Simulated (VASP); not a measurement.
# Au: convergence, stacking-fault energies

Au, Fm-3m (no. 225), 6 atoms in the cell. PBE, tilted supercell; PAW potentials Au (PBE set). VASP 6.6.1.

Wanted: fault energies within 12 mJ/m².

Layers: 6; Slip plane: (111); Slip vector: 1/6<112>.

The series start from k-point spacing (1/Å): 0.25; Cutoff (eV): 290; Smearing width (eV): 0.15; Layers: 6. Each series keeps the choices made before it, and each single choice may use up half of a tolerance. Times cover all steps of a run.

## k-point spacing (1/Å)

| k-point spacing (1/Å) | Fault energies, largest deviation (mJ/m²) | Time (s) |
|---|---|---|
| 0.5 | 299 | 183 |
| 0.35 | 6 | 291 |
| 0.25 | 115 | 345 |
| 0.16 (reference) | 0 | 959 |

Chosen: 0.16; the next looser run is off by more than half of the tolerance, so convergence isn't shown beyond this value.

## Cutoff (eV)

| Cutoff (eV) | Fault energies, largest deviation (mJ/m²) | Time (s) |
|---|---|---|
| 180 | 58 | 560 |
| 230 | 3 | 804 |
| 290 | 1 | 959 |
| 370 (reference) | 0 | 1567 |

Chosen: 230, the loosest value from which every tighter one stays within half of the tolerance.

## Smearing width (eV)

| Smearing width (eV) | Fault energies, largest deviation (mJ/m²) | Time (s) |
|---|---|---|
| 0.4 | 5 | 859 |
| 0.15 | 2 | 804 |
| 0.05 (reference) | 0 | 802 |

Chosen: 0.4.

## All choices together

| Input | Fault energies, largest deviation (mJ/m²) | Time (s) |
|---|---|---|
| unrelaxed, coarse mesh (naive) | 295 | 31 |
| chosen settings | 8 | 859 |
| reference settings throughout | 0 | 1501 |

The chosen settings stay within the tolerance of the reference run, but the reference itself isn't shown to be converged in: k-point spacing (1/Å).

Values of the reference run: Fault energies: 0, 46.65, 86.19, 70.28, 37.39 mJ/m².

## The input

INCAR.step1:
```
ALGO = Normal ; EDIFF = 1E-7
EDIFFG = -0.005 ; ENCUT = 350
IBRION = 2 ; ISIF = 3
ISMEAR = 1 ; KPAR = 4
LASPH = T ; LCHARG = F
LREAL = F ; LWAVE = F
NELM = 100 ; NSW = 30
PREC = Accurate ; SIGMA = 0.15
```

INCAR.step2:
```
ALGO = Normal ; EDIFF = 1E-6
ENCUT = 230 ; ISMEAR = 1
KPAR = 4 ; LASPH = T
LCHARG = F ; LREAL = F
LWAVE = F ; NCORE = 1
NELM = 100 ; PREC = Accurate
SIGMA = 0.4
```

INCAR.step3, as INCAR.step2 but for:
```
+ EDIFFG = -0.02
+ IBRION = 2
+ NSW = 20
```

KPOINTS.step1:
```
k-points
0
Gamma
  14 14 14
```

KPOINTS.step2:
```
Automatic mesh
0
Gamma
  16 16 3
  0 0 0
```

POSCAR.step1:
```
Au
1.0
    0.0000000000      2.0350000000      2.0350000000
    2.0350000000      0.0000000000      2.0350000000
    2.0350000000      2.0350000000      0.0000000000
Au
1
Direct
    0.0000000000      0.0000000000      0.0000000000
```

POSCAR.step2:
```
Au
1.0
    2.0737778685     -2.0737778685      0.0000000000
    0.0000000000      2.0737778685     -2.0737778685
    8.2951114741      8.2951114741      8.2951114741
Au
6
Direct
    0.3333333330      0.6666666670      0.0833316670
    0.6666666670      0.3333333330      0.2499983330
    0.0000000000      0.0000000000      0.4166650000
    0.3333333330      0.6666666670      0.5833316670
    0.6666666670      0.3333333330      0.7499983330
    0.0000000000      0.0000000000      0.9166650000
```

POSCAR.step3:
```
Au
1.0
    2.0737778685     -2.0737778685      0.0000000000
    0.0000000000      2.0737778685     -2.0737778685
    7.9494818294      8.4679262965      8.4679262965
Au
6
Selective dynamics
Direct
    0.3472219440      0.6736109720      0.0833316670  F F T
    0.7083330560      0.3541665280      0.2499983330  F F T
    0.0694441670      0.0347220830      0.4166650000  F F T
    0.4305552780      0.7152776390      0.5833316670  F F T
    0.7916663890      0.3958331940      0.7499983330  F F T
    0.1527775000      0.0763887500      0.9166650000  F F T
```

POSCAR.step4:
```
Au
1.0
    2.0737778685     -2.0737778685      0.0000000000
    0.0000000000      2.0737778685     -2.0737778685
    7.6038521846      8.6407411189      8.6407411189
Au
6
Selective dynamics
Direct
    0.3611105560      0.6805552780      0.0833316670  F F T
    0.7499994440      0.3749997220      0.2499983330  F F T
    0.1388883330      0.0694441670      0.4166650000  F F T
    0.5277772220      0.7638886110      0.5833316670  F F T
    0.9166661110      0.4583330560      0.7499983330  F F T
    0.3055550000      0.1527775000      0.9166650000  F F T
```

POSCAR.step5:
```
Au
1.0
    2.0737778685     -2.0737778685      0.0000000000
    0.0000000000      2.0737778685     -2.0737778685
    7.2582225399      8.8135559413      8.8135559413
Au
6
Selective dynamics
Direct
    0.3749991670      0.6874995830      0.0833316670  F F T
    0.7916658330      0.3958329170      0.2499983330  F F T
    0.2083325000      0.1041662500      0.4166650000  F F T
    0.6249991670      0.8124995830      0.5833316670  F F T
    0.0416658330      0.5208329170      0.7499983330  F F T
    0.4583325000      0.2291662500      0.9166650000  F F T
```

POSCAR.step6:
```
Au
1.0
    2.0737778685     -2.0737778685      0.0000000000
    0.0000000000      2.0737778685     -2.0737778685
    6.9125928951      8.9863707637      8.9863707637
Au
6
Selective dynamics
Direct
    0.3888877780      0.6944438890      0.0833316670  F F T
    0.8333322220      0.4166661110      0.2499983330  F F T
    0.2777766670      0.1388883330      0.4166650000  F F T
    0.7222211110      0.8611105560      0.5833316670  F F T
    0.1666655560      0.5833327780      0.7499983330  F F T
    0.6111100000      0.3055550000      0.9166650000  F F T
```

Commands (each step's output is kept before the next begins):
```
cat potpaw_PBE.64/Au/POTCAR > POTCAR
cp INCAR.step1 INCAR
cp KPOINTS.step1 KPOINTS
cp POSCAR.step1 POSCAR
mpirun -np 4 vasp_std > vasp.out
rm WAVECAR CHG
cp INCAR.step2 INCAR
cp KPOINTS.step2 KPOINTS
cp POSCAR.step2 POSCAR
mpirun -np 4 vasp_std > vasp.out
rm WAVECAR CHG
cp INCAR.step3 INCAR
cp POSCAR.step3 POSCAR
mpirun -np 4 vasp_std > vasp.out
rm WAVECAR CHG
cp POSCAR.step4 POSCAR
mpirun -np 4 vasp_std > vasp.out
rm WAVECAR CHG
cp POSCAR.step5 POSCAR
mpirun -np 4 vasp_std > vasp.out
rm WAVECAR CHG
cp POSCAR.step6 POSCAR
mpirun -np 4 vasp_std > vasp.out
```

The chosen input took VASP 6.6.1 859 s on 4 cores (Intel Xeon Platinum 8124M @ 3.00GHz (Skylake/Cascade Lake)), a shared host.

## An input that fails: tetrahedra on too few k points

VASP's message: IBZKPT: tetrahedron method fails for NKPT<4. NKPT = 1.

Changes against the starting input:
```
(step 2)
- ISMEAR = 1
+ ISMEAR = -5
(KPOINTS.step2)
-  11 11 2
+  1 1 1
```
